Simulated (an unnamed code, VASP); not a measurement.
# CdBr2 (CdBr2 monolayer (from R-3m)): VASP beside the unnamed code

Wanted: the spread between two codes on one cell, functional and k mesh. The cell is taken from a series of runs on this material, whose earlier steps may have relaxed, scaled, displaced or heated it; both programs get it as it stands.

Method: plane waves, with VASP 6.6.1 beside it; PBE0, in the unnamed code.

### Step 1. The structure

The cell holds 3 atoms: 1 Cd and 2 Br. Its edges and angles: a = 3.965 Å, b = 3.965 Å, c = 33.000 Å, α = 90.0°, β = 90.0°, γ = 120.0°. Vacuum lies along c.

Coordinates:

```xyz
3
Lattice="3.9648 0.0000 0.0000 -1.9824 3.4336 0.0000 0.0000 0.0000 33.0000" Properties=species:S:1:pos:R:3
Cd    1.9824    1.1445   16.5000
Br    0.0000    0.0000   14.9443
Br    0.0000    2.2891   18.0557
```

### Step 2. VASP: single point, PBE0

With cell and atoms fixed, the geometry can't cause a difference; cores, projectors, grids and the points listed under the comparison can.

Lines of VASP's logs that name or quote its potential files are left out.

The run reads the wave functions of an earlier VASP run, which isn't shown here.

Contents of INCAR:

```
SYSTEM = CdBr2
PREC = Accurate
ENCUT = 400
EDIFF = 1E-06
NELM = 100
ISMEAR = 0
SIGMA = 0.01
LREAL = .FALSE.
ALGO = Normal
LHFCALC = .TRUE.
AEXX = 0.25
GGA = PE
LASPH = .TRUE.
NBANDS = 19
PRECFOCK = Fast
LORBIT = 11
LWAVE = .FALSE.
LCHARG = .FALSE.
NCORE = 8
ISIF = 2
LDIPOL = .TRUE.
IDIPOL = 3
DIPOL = 0.5 0.5 0.5
LVHAR = .TRUE.
```

Contents of POSCAR:

```
CdBr2
1.0
    3.9647529311      0.0000000000      0.0000000000
   -1.9823764655      3.4335767581      0.0000000000
    0.0000000000      0.0000000000     33.0000000000
Cd Br
1 2
Direct
    0.6666666667      0.3333333333      0.5000000000
    0.0000000000      0.0000000000      0.4528588342
    0.3333333333      0.6666666667      0.5471411658
```

Contents of KPOINTS:

```
Automatic mesh
0
Gamma
3 3 1
0 0 0
```

The projector-augmented-wave data sets are Cd and Br (PBE family, release 64).

The run is started by

```console
> mpirun -np 8 vasp_std
```

Numbers of over 12 decimals in the logs are rounded to 6 here.

The program printed:

```text
[banner, memory and clock lines left out]
running    8 mpi-ranks, on    1 nodes
 distrk:  each k-point on    8 cores,    1 groups
 distr:  one band on    8 cores,    1 groups

 POSCAR found type information on POSCAR CdBr
 POSCAR found :  2 types and       3 ions
|                                                                             |
|           W    W    AA    RRRRR   N    N  II  N    N   GGGG   !!!           |
|           W    W   A  A   R    R  NN   N  II  NN   N  G    G  !!!           |
|           W    W  A    A  R    R  N N  N  II  N N  N  G       !!!           |
|           W WW W  AAAAAA  RRRRR   N  N N  II  N  N N  G  GGG   !            |
|           WW  WW  A    A  R   R   N   NN  II  N   NN  G    G                |
|           W    W  A    A  R    R  N    N  II  N    N   GGGG   !!!           |
|                                                                             |
|     For optimal performance we recommend to set                             |
|       NCORE = 2 up to number-of-cores-per-socket                            |
|     NCORE specifies how many cores store one orbital (NPAR=cpu/NCORE).      |
|     This setting can greatly improve the performance of VASP for DFT.       |
|     The default, NCORE=1 might be grossly inefficient on modern             |
|     multi-core architectures or massively parallel machines. Do your        |
|     Unfortunately you need to use the default for GW and RPA                |
|     calculations (for HF NCORE is supported but not extensively tested      |
|     yet).                                                                   |
|                                                                             |

 LDA part: xc-table for (Slater+PW92), standard interpolation
 found WAVECAR, reading the header
 POSCAR, INCAR and KPOINTS ok, starting setup
 FFT: planning ... GRIDC
 FFT: planning ... GRID_SOFT
 FFT: planning ... GRID
 reading WAVECAR
 the WAVECAR file was read successfully
 initial charge from wavefunction
 entering main loop
       N       E                     dE             d eps       ncg     rms          rms(c)
DAV:   1    -0.911986093926E+01   -0.91199E+01   -0.48373E-01   134   0.536E+00    0.142E+00
DAV:   2    -0.913026740577E+01   -0.10406E-01   -0.39627E-02   142   0.177E+00    0.936E-01
DAV:   3    -0.912859684329E+01    0.16706E-02   -0.33207E-03   120   0.511E-01    0.545E-01
DAV:   4    -0.912813202834E+01    0.46481E-03   -0.94671E-04   131   0.227E-01    0.331E-01
DAV:   5    -0.912804995712E+01    0.82071E-04   -0.21494E-04   139   0.101E-01    0.202E-01
DAV:   6    -0.912802639066E+01    0.23566E-04   -0.31543E-05   123   0.436E-02    0.121E-01
DAV:   7    -0.912801753157E+01    0.88591E-05   -0.76596E-06   126   0.219E-02    0.720E-02
DAV:   8    -0.912801505476E+01    0.24768E-05   -0.28992E-06   131   0.125E-02    0.429E-02
DAV:   9    -0.912801465845E+01    0.39630E-06   -0.84051E-07    96   0.698E-03
   1 F= -.91280147E+01 E0= -.91280147E+01  d E =-.508667E-26
```

OUTCAR, selected parts (step 2):

```text
ion  position               nearest neighbor table
   1  0.667  0.333  0.500-   2 2.77   3 2.77   3 2.77   2 2.77   2 2.77   3 2.77
   2  0.000  0.000  0.453-   1 2.77   1 2.77   1 2.77
   3  0.333  0.667  0.547-   1 2.77   1 2.77   1 2.77

  LATTYP: Found a hexagonal cell.
 ALAT       =     3.9647529311
 C/A-ratio  =     8.3233433643

 Subroutine GETGRP returns: Found 12 space group operations
 (whereof  6 operations were pure point group operations)

The static configuration has the point symmetry C_3v.
 The point group associated with its full space group is D_3d.

 Found      3 irreducible k-points:

   k-points           NKPTS =      3   k-points in BZ     NKDIM =      9   number of bands    NBANDS=     19

   dimension x,y,z NGX =    28 NGY =   28 NGZ =  216
   dimension x,y,z NGXF=    56 NGYF=   56 NGZF=  432

   ENCUT  =  400.0 eV  29.40 Ry    5.42 a.u.   6.47  6.47 53.81*2*pi/ulx,y,z

   NELECT =      26.0000    total number of electrons

 k-points in reciprocal lattice and weights: Automatic mesh
   0.00000000  0.00000000  0.00000000       0.111
   0.33333333  0.00000000  0.00000000       0.667
   0.33333333  0.33333333  0.00000000       0.222

  exchange ACFDT corr.  =         0.00000000  see jH, gK, PRB 81, 115126

 dipolmoment           0.000000      0.000000      0.000000 electrons x Angstroem

 average (electrostatic) potential at core
       1 -39.0725       2 -65.8688       3 -65.8688

 E-fermi :  -6.9830

 k-point     1 :       0.0000    0.0000    0.0000
  band No.  band energies     occupation
    ...
      9      -7.8273      2.00000
     10      -7.4906      2.00000
     11      -7.4906      2.00000
     12      -7.0563      2.00000
     13      -7.0563      2.00000
     14      -1.6730      0.00000
     15       0.2717      0.00000
     16       1.3214      0.00000
     17       1.3244      0.00000
     18       1.5426      0.00000
    ...

 k-point     2 :       0.3333    0.0000    0.0000
  band No.  band energies     occupation
    ...
      9      -9.5212      2.00000
     10      -8.4540      2.00000
     11      -8.2912      2.00000
     12      -7.4624      2.00000
     13      -7.1458      2.00000
     14      -0.7948      0.00000
     15       1.0833      0.00000
     16       2.4788      0.00000
     17       2.6494      0.00000
     18       2.8552      0.00000
    ...

 k-point     3 :       0.3333    0.3333    0.0000
  band No.  band energies     occupation
    ...
      9      -9.4492      2.00000
     10      -9.4492      2.00000
     11      -9.0579      2.00000
     12      -7.5102      2.00000
     13      -7.5102      2.00000
     14      -0.4336      0.00000
     15       2.5164      0.00000
     16       2.5164      0.00000
     17       4.2209      0.00000
     18       4.3095      0.00000
    ...

  Total        1.0853247      1.0853247      0.3037880      0.0000000      0.0000000     -0.0000000
  in kB        3.8707351      3.8707351      1.0834388      0.0000000      0.0000000     -0.0000000
  external PRESSURE =       2.9416363 kB  Pullay stress =       0.0000000 kB

  energy-cutoff  :      400.00
  volume of cell :      449.24
      direct lattice vectors                 reciprocal lattice vectors
     3.964752931  0.000000000  0.000000000     0.252222526  0.145620743  0.000000000
    -1.982376466  3.433576758  0.000000000     0.000000000  0.291241487  0.000000000
     0.000000000  0.000000000 33.000000000     0.000000000  0.000000000  0.030303030

 POSITION                                       TOTAL-FORCE (eV/Angst)
 -----------------------------------------------------------------------------------
      1.98238      1.14453     16.50000        -0.000000      0.000000      0.000000
      0.00000      0.00000     14.94434        -0.000000      0.000000     -0.172997
     -0.00000      2.28905     18.05566         0.000000      0.000000      0.172997
 -----------------------------------------------------------------------------------
    total drift:                                0.000000      0.000000      0.000109

  FREE ENERGIE OF THE ION-ELECTRON SYSTEM (eV)
  ---------------------------------------------------
  free  energy   TOTEN  =        -9.1280146585 eV

  energy  without entropy=       -9.1280146585  energy(sigma->0) =       -9.12801466

 vacuum level on the upper side and lower side of the slab         1.333         1.333

 total charge
# of ion       s       p       d       tot
------------------------------------------
    1        0.320   0.239   9.640  10.199
    2        1.606   3.288   0.013   4.906
    3        1.606   3.288   0.013   4.906
--------------------------------------------------
tot          3.531   6.815   9.665  20.011
```

### Step 3. The unnamed code: single point, PBE0

The unnamed code runs on its default PAW (the set named soft_2) files.

The same cell, functional and mesh now go to the unnamed code.

Contents of input.yaml:

```yaml
crystal:
  lattice:
    - [3.9647529311, 0.0, 0.0]
    - [-1.9823764655, 3.4335767581, 0.0]
    - [0.0, 0.0, 33.0]
  atoms:
    - { symbol: Cd, position: [0.6666666667, 0.3333333333, 0.5] }
    - { symbol: Br, position: [0.0, 0.0, 0.4528588342] }
    - { symbol: Br, position: [0.3333333333, 0.6666666667, 0.5471411658] }
  periodic: [true, true, false]
basis:
  ecutwfc: 420
  xc_grid: 2
hamiltonian:
  xc: pbe0
kpoints:
  mp_grid: { grid: [3, 3, 1] }
scf:
  occupations: { method: fixed }
  max_iter: 80
output:
  forces: true
  eigenvalues: true
  write_potential: true
  volumetric_format: npy
```

The run is started by

```console
> dft run input.yaml --threads 4 --pin off --max-ram 9420MiB --backend cpu --events-out ev --progress --plain --runs-dir out
```

The program printed:

```text
Engine: dft, aarch64-unknown-linux-gnu
Pseudopotentials: kind: paw
Pseudopotential: Cd, paw, valence charge 20, recommended cutoff 420 eV (normal), Cd.paw
Pseudopotential: Br, paw, valence charge 7, recommended cutoff 420 eV (normal), Br.paw
Functional definition: PBE0
  parameter a = 0.25
  parameter kappa = 0.804
  parameter beta = 0.066725
  exchange = (1 - a)*pbe_x(kappa = kappa, mu = beta*pi^2/3) + a*exact_x
  correlation = pbe_c(beta = beta)
davidson cushion auto → on  (no smearing: the cushion is to keep the highest requested band from converging to the state above it; pin scf.eigensolver.cushion to override)
Crystal: 3 atoms, lattice volume = 449.238 Å³
Basis set: ecut = 420 eV, 8871 PW (Γ), exchange–correlation on 54×54×450 points (8 copies of the dense FFT grid, shifted against one another)
Bands: 21, of which v1, the nominal top of the filled ones, is band 17 counted from 1 (16 counted from 0)
Symmetry: 12 space group operations
Space group: P-3m1 (ITA 164), of the structure as read, at distance tolerance 7.7e-5 Å
k-points: 3 of 9
Non-local potential: Cd, projectors of the file, l = 0: 3, l = 1: 2, l = 2: 2, l = 3: 1
Non-local potential: Br, projectors of the file, l = 0: 2, l = 1: 2, l = 2: 2
PAW form: soft (Blöchl's): semilocal exchange-correlation on the pseudo side does not see the compensation charge
PAW frozen core: Cd, regenerated for the run's functional, and the local potential with it (the file was generated under x = pbe(κ = 0.804, μ = 0.219515), c = pbe(β = 0.066725))
PAW frozen core: Br, regenerated for the run's functional, and the local potential with it (the file was generated under x = pbe(κ = 0.804, μ = 0.219515), c = pbe(β = 0.066725))
PAW one-centre angular grid: Cd, 590 points (default); XC on 64 Gauss nodes
PAW one-centre angular grid: Br, 110 points (default); XC on 64 Gauss nodes
Initial density: superposition of atomic densities (neutral atoms: chi_scale 0, normalization atom), corrected by the library's trained network
Initial wavefunctions: pseudopotential atomic-orbital guess
Functional: x = pbe(κ = 0.804, μ = 0.219515), c = pbe(β = 0.066725), warm-up for x = 0.75 pbe(κ = 0.804, μ = 0.219515) + 0.25 exact, c = pbe(β = 0.066725)
SCF iter   1: F=—  HF=-13823.333782 eV  |F-HF|=—  |Δ(HF+E_count)|=         —  Δρ=5.37e-4  dr2=1.04e-3  ethr=1.77e-3  ⟨swp⟩=16.7  Hψ=356  notcnv=0
preconditioner: auto → none  [insulator: Δε(μ)=3.389 eV  Ē_g=11.880 eV  n_scr=18 (ndim 8)  ℏωp=8.9 eV  f_vac=0.792]
SCF iter   2: F=—  HF=-13823.334890 eV  |F-HF|=—  |Δ(HF+E_count)|=   1.11e-3  Δρ=2.26e-4  dr2=2.14e-4  ethr=3.06e-6  ⟨swp⟩=6.3  Hψ=265  notcnv=0  defer=6
SCF iter   3: F=-13823.335053 eV  HF=-13823.335003 eV  |F-HF|=5.00e-5  |Δ(HF+E_count)|=   1.12e-4  Δρ=9.26e-5  dr2=6.11e-5  ethr=6.30e-7  ⟨swp⟩=4.3  Hψ=182  notcnv=0  defer=8
SCF 1 stopped early in 3 iterations: F = -13823.335053 eV  dr2 = 6.11e-5
  greatest PAW one-centre occupation: 1.000 electrons in one spin orbital (limit 2), on the Cd atom at site 0 (counted from 0), in its partial waves of l = 0
Initial density: handed on by an earlier stage of this run
Initial wavefunctions: those handed on with the density
Functional: x = 0.75 pbe(κ = 0.804, μ = 0.219515) + 0.25 exact, c = pbe(β = 0.066725)
Exchange kernel: α = 0.2500, full range, Wigner–Seitz truncation, v(0) = 7693.0745 eV·Å³, q-mesh 3×3×1, nearest image of the exchange supercell L = 11.89 Å, pair-density grid 18×18×144, without the augmentation charges, whose exchange is taken in its separable form by FFT convolution over the k-point mesh (sized by the pseudopotential files, 24×24×225 at the most)
Frozen-core exchange: fock
SCF iter   1: F=—  HF=-13830.181773 eV  |F-HF|=—  |Δ(HF+E_count)|=         —  Δρ=2.32e-3  dr2=1.93e-2  ethr=1.80e-6  ⟨swp⟩=13.7  Hψ=373  notcnv=0
preconditioner: auto → none  [insulator: Δε(μ)=5.344 eV  Ē_g=14.408 eV  n_scr=18 (ndim 8)  ℏωp=8.9 eV  f_vac=0.792]
SCF iter   2: F=—  HF=-13830.176707 eV  |F-HF|=—  |Δ(HF+E_count)|=   5.07e-3  Δρ=9.59e-4  dr2=3.96e-3  ethr=1.80e-6  ⟨swp⟩=5.0  Hψ=248  notcnv=0
SCF iter   3: F=—  HF=-13830.189209 eV  |F-HF|=—  |Δ(HF+E_count)|=   1.25e-2  Δρ=6.05e-4  dr2=1.65e-3  ethr=1.80e-6  ⟨swp⟩=5.3  Hψ=236  notcnv=0  defer=3
iter 4 solved again at ethr=8.42e-8 eV; its pass at ethr=1.80e-6 eV (dr2=2.86e-5 eV) is discarded
SCF iter   4: F=—  HF=-13830.188756 eV  |F-HF|=—  |Δ(HF+E_count)|=   4.53e-4  Δρ=9.52e-5  dr2=8.33e-5  ethr=8.42e-8  ⟨swp⟩=3.7  Hψ=341  notcnv=0
eigensolver tolerance schedule: the retry pair's looser diagonalisation over-reported the residual by 0.12 of it (diagonalisation noise at 0.12 of the residual, at the tolerance the schedule requests for it); recorded, not acted on — ethr = c·dr2/N_el stays at c = 1.0e-1
SCF iter   5: F=—  HF=-13830.189087 eV  |F-HF|=—  |Δ(HF+E_count)|=   3.31e-4  Δρ=7.11e-5  dr2=4.39e-5  ethr=7.54e-8  ⟨swp⟩=4.7  Hψ=215  notcnv=0  defer=3
SCF iter   6: F=-13830.189075 eV  HF=-13830.189076 eV  |F-HF|=6.58e-7  |Δ(HF+E_count)|=   1.17e-5  Δρ=1.95e-5  dr2=2.47e-6  ethr=7.54e-8  ⟨swp⟩=4.0  Hψ=173  notcnv=0  defer=1
SCF 2 stopped early in 6 iterations: F = -13830.189075 eV  dr2 = 2.47e-6
  Residual-converged pass: ⟨swp⟩=6.0  Hψ=255  notcnv=0  max |occ|·‖R‖ = 6.5e-6 eV (tolerance 6.7e-6 eV)  dr2=2.48e-6  dr2_onsite=7.24e-8  max |Δocc| = 0.0e0
  greatest PAW one-centre occupation: 1.001 electrons in one spin orbital (limit 2), on the Cd atom at site 0 (counted from 0), in its partial waves of l = 1
hybrid outer 1: dexx = +1.610e-2 eV, tail = 5.35e-5 eV
Exchange kernel: α = 0.2500, full range, Wigner–Seitz truncation, v(0) = 7693.0745 eV·Å³, q-mesh 3×3×1, nearest image of the exchange supercell L = 11.89 Å, pair-density grid 18×18×144, without the augmentation charges, whose exchange is taken in its separable form by FFT convolution over the k-point mesh (sized by the pseudopotential files, 24×24×225 at the most)
Frozen-core exchange: fock
SCF iter   1: F=—  HF=-13830.189707 eV  |F-HF|=—  |Δ(HF+E_count)|=         —  Δρ=2.26e-5  dr2=9.61e-7  ethr=7.86e-7  ⟨swp⟩=4.7  Hψ=166  notcnv=0
preconditioner: auto → none  [insulator: Δε(μ)=5.369 eV  Ē_g=14.405 eV  n_scr=18 (ndim 8)  ℏωp=8.9 eV  f_vac=0.794]
SCF iter   2: F=—  HF=-13830.189708 eV  |F-HF|=—  |Δ(HF+E_count)|=   7.18e-7  Δρ=7.81e-6  dr2=1.71e-7  ethr=2.55e-9  ⟨swp⟩=5.0  Hψ=227  notcnv=0  defer=3
SCF iter   3: F=—  HF=-13830.189708 eV  |F-HF|=—  |Δ(HF+E_count)|=   2.88e-8  Δρ=2.38e-6  dr2=1.06e-8  ethr=3.74e-10  ⟨swp⟩=4.3  Hψ=181  notcnv=0  defer=3
SCF iter   4: F=-13830.189708 eV  HF=-13830.189708 eV  |F-HF|=2.18e-9  |Δ(HF+E_count)|=   5.13e-8  Δρ=8.22e-7  dr2=2.59e-9  ethr=2.17e-11  ⟨swp⟩=5.0  Hψ=230  notcnv=0  defer=7
SCF 3 converged in 4 iterations: F = -13830.189708 eV  dr2 = 2.59e-9
  Residual-converged pass: ⟨swp⟩=5.0  Hψ=198  notcnv=0  max |occ|·‖R‖ = 4.8e-7 eV (tolerance 5.4e-7 eV)  dr2=2.59e-9  dr2_onsite=2.47e-10  max |Δocc| = 0.0e0
hybrid outer 2: dexx = +9.890e-7 eV, tail = 4.95e-8 eV, Δε = 3.84e-3 eV (about 1.24e-4 eV left of the loop's levels), ΔF = 3.87e-3 eV/Å (tail 9.92e-4)
the search or the solves at the SCF's close seem to have found levels that the self-consistency loop had missed (the run counts 1). By its estimate they hold under 1e-12 electrons; where the run keeps them, the occupations were computed again with them
hybrid SCF converged: 2 outer / 10 inner (+3 warm-up), last move |dexx| = 9.89e-7 eV, tail = 4.95e-8 eV
Stability not checked: this state was not tested for a lower state beside it, because the functional holds exact exchange (a hybrid, or Hartree-Fock), whose exchange loop this test does not read (fock_operator; see scf.lower_state_search)
Free energy (F): -13830.189708 eV
Frozen-core exchange: fock
Harris-Foulkes:  -13830.189708 eV  (|F-HF|=2.18e-9)
Internal energy: -13830.189708 eV  (E = F + TS)
E sigma→0 (E₀):  -13830.189708 eV
Fermi energy:    -8.370037 eV
--- Per-component energies (eV) ---
  E_band       = -1043.497524
  E_kinetic    = 772.069831
  E_local      = -57696.789632  (includes V_loc(G=0)·N_el)
  E_nonlocal   = 176.071783
  E_hartree    = 28396.269924
  E_xc         = -540.047424
  E_vxc        = -329.843790  (∫ρ·V_xc dr)
  E_exx        = -128.958165  (= α·E_x^exact, valence–valence)
  E_paw        = -8621.664708  (= ΣΔE_a)
  E_vpaw       = -499.629220  (= ΣTr[D̂ρ^β])
  E_aug_tail   = 0.000013  (compensation charges beyond the density's cutoff)
  E_ewald      = 23814.159397
  E_core_change = -1.300728  (= ΣΔE_core)
  E_smearing   = -0.000000  (= −TS)
  E_closure    = 0.000000  (closes the sum)
  Σ components = -13830.189708   (vs F -13830.189708, Δ=1.82e-12)
--- Forces (eV/Å), atoms counted from 1 ---
  atom   1  Cd     0.00000000     0.00000000     0.00000000
  atom   2  Br    -0.00000000    -0.00000000    -0.14308277
  atom   3  Br     0.00000000     0.00000000     0.14308277
  max |Σ_I F_I| component: 1.85e-17 eV/Å
--- Band table (eV) ---
  k-point 0: bands = [... 13 lower, -8.8153, -8.8153, -8.3700, -8.3700, -3.0015, -1.0770, -0.0503, 0.0172]
  k-point 1: bands = [... 13 lower, -9.7905, -9.6122, -8.7973, -8.4661, -2.1317, -0.2595, 1.1125, 1.2901]
  k-point 2: bands = [... 13 lower, -10.7726, -10.3949, -8.8412, -8.8412, -1.7669, 1.1786, 1.1786, 2.8632]
  the weakly bound empty levels are not read free of the cell's end (exact_exchange)
```

Wall time 16 s (4 threads of Arm Neoverse V1, shared host); peak memory 1.1 GiB.

Reading the cycles: dr2 is the Hartree energy of the density residual (eV), the measure of convergence; HF is the Harris–Foulkes estimate of the energy, which meets the free energy F at convergence.

### Step 4. Comparison

Known differences besides the potentials themselves: exact exchange at q = 0 is treated differently, which shows on coarse meshes; VASP keeps PBE cores, the unnamed code makes them for the functional; fixed occupations in the unnamed code, narrow Gaussian smearing in VASP; the unnamed code cuts the interaction across the vacuum, VASP repeats the sheet with a dipole correction (LDIPOL); the data sets hold 34 valence electrons in the unnamed code (on its default PAW (the set named soft_2) files) and 26 in VASP; the cutoff is 420 eV in the unnamed code and 400 eV in VASP; VASP takes a coarser grid for exact exchange (PRECFOCK = Fast). Total energies have different zeros and are not compared.

The two programs side by side:

| quantity | unnamed code | VASP | difference |
| --- | --- | --- | --- |
| gap on the k mesh (eV) | 5.369 | 5.383 | -0.015 |

Forces (eV/Å; atoms numbered as in POSCAR):

| atom | unnamed code x, y, z | VASP x, y, z |
| --- | --- | --- |
| Cd1 | 0.000, 0.000, 0.000 | 0.000, 0.000, 0.000 |
| Br2 | 0.000, 0.000, -0.143 | 0.000, 0.000, -0.173 |
| Br3 | 0.000, 0.000, 0.143 | 0.000, 0.000, 0.173 |

The forces differ by 14 meV/Å r.m.s., which is 17.3 % of the r.m.s. force of 0.082 eV/Å (both taken over all components). A gap on the mesh is an upper bound, since the band edges may lie between its points. Where the cell holds vacuum, a pressure given here is an average over it and none of the material.

### Step 5. Results

```
r.m.s. force difference (single point, PBE0) : 14 meV/Å
```

In words: The r.m.s. force difference is 14 meV/Å (single point, PBE0), beyond the 12 meV/Å picked in this series as the mark of a large difference. The data sets hold unlike numbers of valence electrons (34 in the unnamed code and 26 in VASP), so part of the differences may come from the potentials. What causes the difference of the single point, PBE0 pair stays open here. Such differences can come from data sets, numerical settings and the points named under the comparisons, not from the functional's error against experiment.

[Lines on the potential files, build, host, timing and source positions are cut from VASP's logs without a mark.]

[Logs are printed without paths, hosts, clocks, repeated set-up lines and the standing remarks that a program may print on its own settings, such as how far it seeks lower states.]

[Hosts, paths, dates, database ids (printed as entryN), source tags and the programs' standing remarks are cut or masked in the printed files.]

[VASP runs that did not converge can be left out without a line of their own.]
